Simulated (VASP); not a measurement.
# Fe2CoO4 (Fd-3m) in VASP: single point with PBEsol

Aim: the single point of Fe2CoO4 with PBEsol.

Everything below comes from runs of VASP 6.6.1. Logs are shortened: lines on timing, memory, paths and dates and some standing lists are left out, and cuts for length are marked.

### Step 1. The cell of the first run

The structure is cubic, space group Fd-3m (No. 227). Conventional cell: a = 8.141 Å, b = 8.141 Å, c = 8.141 Å, α = 90.00°, β = 90.00°, γ = 90.00°. Within 2.6 Å of Fe (site symmetry -3m) lie 6 O at 1.99 Å. Within 2.4 Å of Co (site symmetry -43m) lie 4 O at 1.84 Å. O (site symmetry 3m) has 1 Co at 1.84 Å and 3 Fe at 1.99 Å within 2.4 Å.

### Step 2. Single point, PBEsol, collinear spin, ferromagnetic start

Input file INCAR:

```
SYSTEM = Fe2CoO4
ALGO = Normal ; EDIFF = 1E-6
ENCUT = 520 ; GGA = PS
ISIF = 2 ; ISMEAR = 0
ISPIN = 2 ; LASPH = .TRUE.
LCHARG = .FALSE. ; LMAXMIX = 4
LORBIT = 11 ; LREAL = .FALSE.
LWAVE = .FALSE. ; MAGMOM = 4 4 4 4 3 3 0 0 0 0 0 0 0 0
NBANDS = 66 ; NELM = 150
PREC = Accurate ; SIGMA = 0.02
```

Input file KPOINTS:

```
k-points
0
G
  6 6 6
  0 0 0
```

Input file POSCAR:

```
Fe2CoO4
1.0
    0.0000000000      4.0703426533      4.0703426533
    4.0703426533      0.0000000000      4.0703426533
    4.0703426533      4.0703426533      0.0000000000
Fe Co O
4 2 8
Direct
    0.6250000000      0.6250000000      0.1250000000
    0.6250000000      0.1250000000      0.6250000000
    0.1250000000      0.6250000000      0.6250000000
    0.6250000000      0.6250000000      0.6250000000
    0.2500000000      0.2500000000      0.2500000000
    0.0000000000      0.0000000000      0.0000000000
    0.8691710156      0.8691710156      0.3924869533
    0.8691710156      0.3924869533      0.8691710156
    0.3924869533      0.8691710156      0.8691710156
    0.8691710156      0.8691710156      0.8691710156
    0.3808289844      0.3808289844      0.8575130467
    0.3808289844      0.8575130467      0.3808289844
    0.8575130467      0.3808289844      0.3808289844
    0.3808289844      0.3808289844      0.3808289844
```

Potentials or basis: VASP PAW PBE potentials, release 64 (Fe, Co, O).

Started as:

```
cat potpaw_PBE.64/Fe/POTCAR potpaw_PBE.64/Co/POTCAR potpaw_PBE.64/O/POTCAR > POTCAR
mpirun -np 1 vasp_std > vasp.out
```

OUTCAR:

```text
SYSTEM = Fe2CoO4
   EDIFF = 1E-6
   ENCUT = 520
   GGA = PS
   ISIF = 2
   ISMEAR = 0
   ISPIN = 2
   LASPH = .TRUE.
   LORBIT = 11
   LREAL = .FALSE.
   NELM = 150
   PREC = Accurate

 ion  position               nearest neighbor table
   1  0.625  0.625  0.125-   8 1.99   9 1.99  12 1.99  13 1.99  10 1.99  14 1.99   4 2.88   2 2.88
                             3 2.88   4 2.88   2 2.88   3 2.88
   2  0.625  0.125  0.625-   7 1.99   9 1.99  11 1.99  13 1.99  10 1.99  14 1.99   4 2.88   1 2.88
                             1 2.88   3 2.88   4 2.88   3 2.88
   3  0.125  0.625  0.625-   7 1.99   8 1.99  11 1.99  12 1.99  10 1.99  14 1.99   4 2.88   1 2.88
                             2 2.88   1 2.88   2 2.88   4 2.88
   4  0.625  0.625  0.625-   7 1.99   8 1.99   9 1.99  11 1.99  12 1.99  13 1.99   1 2.88   2 2.88
                             3 2.88   1 2.88   2 2.88   3 2.88
   5  0.250  0.250  0.250-  14 1.84  12 1.84  13 1.84  11 1.84
   6  0.000  0.000  0.000-  10 1.84   8 1.84   9 1.84   7 1.84
   7  0.869  0.869  0.392-   6 1.84   3 1.99   2 1.99   4 1.99
   8  0.869  0.392  0.869-   6 1.84   3 1.99   1 1.99   4 1.99
   9  0.392  0.869  0.869-   6 1.84   2 1.99   1 1.99   4 1.99
  10  0.869  0.869  0.869-   6 1.84   3 1.99   2 1.99   1 1.99
  11  0.381  0.381  0.858-   5 1.84   3 1.99   2 1.99   4 1.99
  12  0.381  0.858  0.381-   5 1.84   3 1.99   1 1.99   4 1.99
  13  0.858  0.381  0.381-   5 1.84   2 1.99   1 1.99   4 1.99
  14  0.381  0.381  0.381-   5 1.84   3 1.99   2 1.99   1 1.99

  LATTYP: Found a face centered cubic cell.
 ALAT       =     8.1406853066

  Lattice vectors:

 A1 = (   0.0000000000,   4.0703426533,   4.0703426533)
 A2 = (   4.0703426533,   0.0000000000,   4.0703426533)
 A3 = (   4.0703426533,   4.0703426533,   0.0000000000)

Analysis of symmetry for initial positions (statically):
=====================================================================
 Subroutine PRICEL returns:
 Original cell was already a primitive cell.

 Routine SETGRP: Setting up the symmetry group for a
 face centered cubic supercell.

 Subroutine GETGRP returns: Found 48 space group operations
 (whereof 24 operations were pure point group operations)
 out of a pool of 48 trial point group operations.

The static configuration has the point symmetry T_d .
 The point group associated with its full space group is O_h .

Analysis of symmetry for dynamics (positions and initial velocities):
=====================================================================
 Subroutine PRICEL returns:
 Original cell was already a primitive cell.

 Routine SETGRP: Setting up the symmetry group for a
 face centered cubic supercell.

 Subroutine GETGRP returns: Found 48 space group operations
 (whereof 24 operations were pure point group operations)
 out of a pool of 48 trial point group operations.

The dynamic configuration has the point symmetry T_d .
 The point group associated with its full space group is O_h .

Analysis of structural, dynamic, and magnetic symmetry:
=====================================================================
 Subroutine PRICEL returns:
 Original cell was already a primitive cell.

 Routine SETGRP: Setting up the symmetry group for a
 face centered cubic supercell.

 Subroutine GETGRP returns: Found 48 space group operations
 (whereof 24 operations were pure point group operations)
 out of a pool of 48 trial point group operations.

The overall configuration has the point symmetry T_d .
 The point group associated with its full space group is O_h .

 Subroutine INISYM returns: Found 48 space group operations
 (whereof 24 operations are pure point group operations),
 and found     1 'primitive' translations

----------------------------------------------------------------------------------------

                                     Primitive cell

  volume of cell :     134.8723

  direct lattice vectors                    reciprocal lattice vectors
     0.000000000  4.070342653  4.070342653    -0.122839781  0.122839781  0.122839781
     4.070342653  0.000000000  4.070342653     0.122839781 -0.122839781  0.122839781
     4.070342653  4.070342653  0.000000000     0.122839781  0.122839781 -0.122839781

  length of vectors
     5.756333784  5.756333784  5.756333784     0.212764742  0.212764742  0.212764742
[... 103 lines left out ...]
   ISYM   =      2    0-nonsym 1-usesym 2-fastsym
   POTIM  = 0.5000    time-step for ionic-motion
   TEBEG  =    0.0;   TEEND  =   0.0 temperature during run
   PSTRESS=    0.0 pullay stress
   NELECT =      98.0000    total number of electrons
   NUPDOWN=      -1.0000    fix difference up-down
   EMIN   =  10.00;   EMAX   =-10.00  energy-range for DOS
   EFERMI =   0.00;   METHOD = LEGACY
   ISMEAR =     0;   SIGMA  =   0.02  broadening in eV -4-tet -1-fermi 0-gaus
   EFERMI_NEDOS =   21; number of points for ismear=-14 and -15
   IALGO  =     38    algorithm
   IMIX   =      4    mixing-type and parameters
     AMIX     =   0.40;   BMIX     =  1.00
     AMIX_MAG =   1.60;   BMIX_MAG =  1.00
  volume/ion in A,a.u.               =       9.63        65.01
  Fermi-wavevector in a.u.,A,eV,Ry     =   1.471779  2.781259 29.472028  2.166133
  Thomas-Fermi vector in A             =   2.586873
   LORBIT       =     11    0 simple, 1 ext, 2 COOP (PROOUT), +10 PAW based schemes
   GGA     = PS    functional components
   LHFCALC =     F    Hartree Fock is set to
   AEXX    =    0.0000 exact exchange contribution
   IVDW    =     0    specifies the selected vdW correction
   LEPSILON=     F    determine dielectric tensor
   LRPA    =     F    only Hartree local field effects (RPA)
 spin polarized calculation
 Gauss-broadening in eV      SIGMA  =   0.02
  energy-cutoff  :      520.00
  volume of cell :      134.87
 maximum number of plane-waves:      3695
 NGX is ok and might be reduce to    48
   NGX = 21   NGY = 21   NGZ = 21

 number of electron      98.0000000 magnetization      10.0128484

 number of electron      98.0000003 magnetization       9.2711597

 Free energy of the ion-electron system (eV)
  ---------------------------------------------------
  ext. energy  EPLUGINS =         0.00000000
  ---------------------------------------------------
  free energy    TOTEN  =      -107.64892799 eV

  energy without entropy =     -107.64595412  energy(sigma->0) =     -107.64744106

 E-fermi :   5.6466     XC(G=0): -12.2559

 val. band max:        5.6361009999   @ k =   0.3333   0.1667   0.0000
 cond. band min:       5.6502418920   @ k =   0.3333   0.1667   0.0000
 fundamental gap:      0.0141408922
 Fermi energy:         5.6466099131

 spin component 1

 k-point     1 :       0.0000    0.0000    0.0000
  band No.  band energies     occupation
      1     -15.1615      1.00000
      2     -13.7725      1.00000
      3     -13.6732      1.00000
      4     -13.6732      1.00000
      5     -13.6732      1.00000
      6     -13.6685      1.00000
[... 1013 lines left out ...]
     60       6.4042      0.00000
     61       6.6348      0.00000
 Fermi energy:         5.6466099131

 spin component 2

 k-point     1 :       0.0000    0.0000    0.0000
  band No.  band energies     occupation
      1     -15.0582      1.00000
      2     -13.6806      1.00000
      3     -13.5795      1.00000
      4     -13.5795      1.00000
      5     -13.5795      1.00000
      6     -13.5628      1.00000
[... 1013 lines left out ...]
     60       7.6121      0.00000
     61       7.7731      0.00000
 [bands above 61 left out]

------------------------ aborting loop because EDIFF is reached ----------------------------------------

  FORCE on cell =-STRESS in cart. coord.  units (eV):
  Direction    XX          YY          ZZ          XY          YZ          ZX
  --------------------------------------------------------------------------------------
  -------------------------------------------------------------------------------------
  Total       -9.5853530     -9.5853530     -9.5853530      0.0000000      0.0000000     -0.0000000
  in kB     -113.8664509   -113.8664509   -113.8664509      0.0000000      0.0000000     -0.0000000
  external PRESSURE =    -113.8664509 kB  Pullay stress =       0.0000000 kB

 VOLUME and BASIS-vectors are now :
 -----------------------------------------------------------------------------
  energy-cutoff  :      520.00
  volume of cell :      134.87
      direct lattice vectors                 reciprocal lattice vectors
     0.000000000  4.070342653  4.070342653    -0.122839781  0.122839781  0.122839781
     4.070342653  0.000000000  4.070342653     0.122839781 -0.122839781  0.122839781
     4.070342653  4.070342653  0.000000000     0.122839781  0.122839781 -0.122839781

 POSITION                                       TOTAL-FORCE (eV/Angst)
 -----------------------------------------------------------------------------------
      3.05276      3.05276      5.08793         0.000000      0.000000      0.000000
      3.05276      5.08793      3.05276         0.000000      0.000000      0.000000
      5.08793      3.05276      3.05276         0.000000      0.000000      0.000000
      5.08793      5.08793      5.08793         0.000000      0.000000      0.000000
      2.03517      2.03517      2.03517         0.000000      0.000000      0.000000
      0.00000      0.00000      0.00000         0.000000      0.000000      0.000000
      5.13538      5.13538      7.07565         0.352422      0.352422     -0.352422
      5.13538      7.07565      5.13538         0.352422     -0.352422      0.352422
      7.07565      5.13538      5.13538        -0.352422      0.352422      0.352422
      7.07565      7.07565      7.07565        -0.352422     -0.352422     -0.352422
      5.04048      5.04048      3.10021        -0.352422     -0.352422      0.352422
      5.04048      3.10021      5.04048        -0.352422      0.352422     -0.352422
      3.10021      5.04048      5.04048         0.352422     -0.352422     -0.352422
      3.10021      3.10021      3.10021         0.352422      0.352422      0.352422
 -----------------------------------------------------------------------------------
    total drift:                               -0.000000     -0.000000      0.000000

  FREE ENERGIE OF THE ION-ELECTRON SYSTEM (eV)
  ---------------------------------------------------
  free  energy   TOTEN  =      -107.6489279883 eV

  energy  without entropy=     -107.6459541224  energy(sigma->0) =     -107.64744106

 total charge

# of ion       s       p       d       tot
------------------------------------------
    1        0.374   0.557   6.212   7.143
    2        0.374   0.557   6.212   7.143
    3        0.374   0.557   6.212   7.143
    4        0.374   0.557   6.212   7.143
    5        0.410   0.568   7.338   8.315
    6        0.410   0.568   7.338   8.315
    7        1.563   3.396   0.000   4.959
    8        1.563   3.396   0.000   4.959
    9        1.563   3.396   0.000   4.959
   10        1.563   3.396   0.000   4.959
   11        1.563   3.396   0.000   4.959
   12        1.563   3.396   0.000   4.959
   13        1.563   3.396   0.000   4.959
   14        1.563   3.396   0.000   4.959
--------------------------------------------------
tot         14.823  30.528  39.525  84.876

 magnetization (x)

# of ion       s       p       d       tot
------------------------------------------
    1        0.016   0.017   1.926   1.959
    2        0.016   0.017   1.926   1.959
    3        0.016   0.017   1.926   1.959
    4        0.016   0.017   1.926   1.959
    5        0.006   0.034   0.428   0.468
    6        0.006   0.034   0.428   0.468
    7        0.008   0.028   0.000   0.036
    8        0.008   0.028   0.000   0.036
    9        0.008   0.028   0.000   0.036
   10        0.008   0.028   0.000   0.036
   11        0.008   0.028   0.000   0.036
   12        0.008   0.028   0.000   0.036
   13        0.008   0.028   0.000   0.036
   14        0.008   0.028   0.000   0.036
--------------------------------------------------
tot          0.140   0.362   8.558   9.060
```

Wall time 13 min (1 thread of AMD EPYC 7R43 (Zen 3), shared host); peak memory 0.49 GiB.

What came out:

| Property | Result |
| --- | --- |
| Free energy | -107.6489 eV |
| Pressure | -11.4 GPa |
| Largest force | 0.610 eV/Å |
| Net moment | 9.27 μB per cell |
| Site moments | Fe +1.96; Co +0.47; O +0.04 μB |
| Valence electrons inside the program's atomic spheres | Fe 7.14; Co 8.31; O 4.96 |

Forces on the atoms (eV/Å):
```
Fe   0.000  0.000  0.000
Fe   0.000  0.000  0.000
Fe   0.000  0.000  0.000
Fe   0.000  0.000  0.000
Co   0.000  0.000  0.000
Co   0.000  0.000  0.000
O    0.352  0.352 -0.352
O    0.352 -0.352  0.352
O   -0.352  0.352  0.352
O   -0.352 -0.352 -0.352
O   -0.352 -0.352  0.352
O   -0.352  0.352 -0.352
O    0.352 -0.352 -0.352
O    0.352  0.352  0.352
```

Levels at points of the mesh, in eV from the Fermi level:
Spin up:
```csv
k point,band 51,band 52,band 53,band 54,band 55,band 56,band 57,band 58
"(0.00, 0.00, 0.00)",-0.85,0.30,0.30,0.30,0.67,0.67,0.67,1.12
"(0.50, 0.00, 0.00)",-0.35,-0.35,-0.27,-0.18,0.25,0.45,0.55,0.55
"(0.50, 0.50, 0.00)",-0.50,-0.50,-0.48,-0.48,0.35,0.35,0.47,0.47
```
Spin down:
```
           k point  band 43  band 44  band 45  band 46  band 47  band 48
(0.00, 0.00, 0.00)    -0.10    -0.10    -0.10     0.36     0.36     0.36
(0.50, 0.00, 0.00)     0.03     0.03     0.13     0.33     0.33     0.35
(0.50, 0.50, 0.00)    -0.16    -0.16    -0.03    -0.03     0.33     0.33
```

Caveat: the cell stands under tension; the PAW data sets were made with another functional, which shifts forces and pressure a little; semilocal functionals often make such compounds metallic where correlation or magnetic order opens a gap, which also shifts bond lengths; only a ferromagnetic start was run, and an antiferromagnetic order may lie lower in energy.
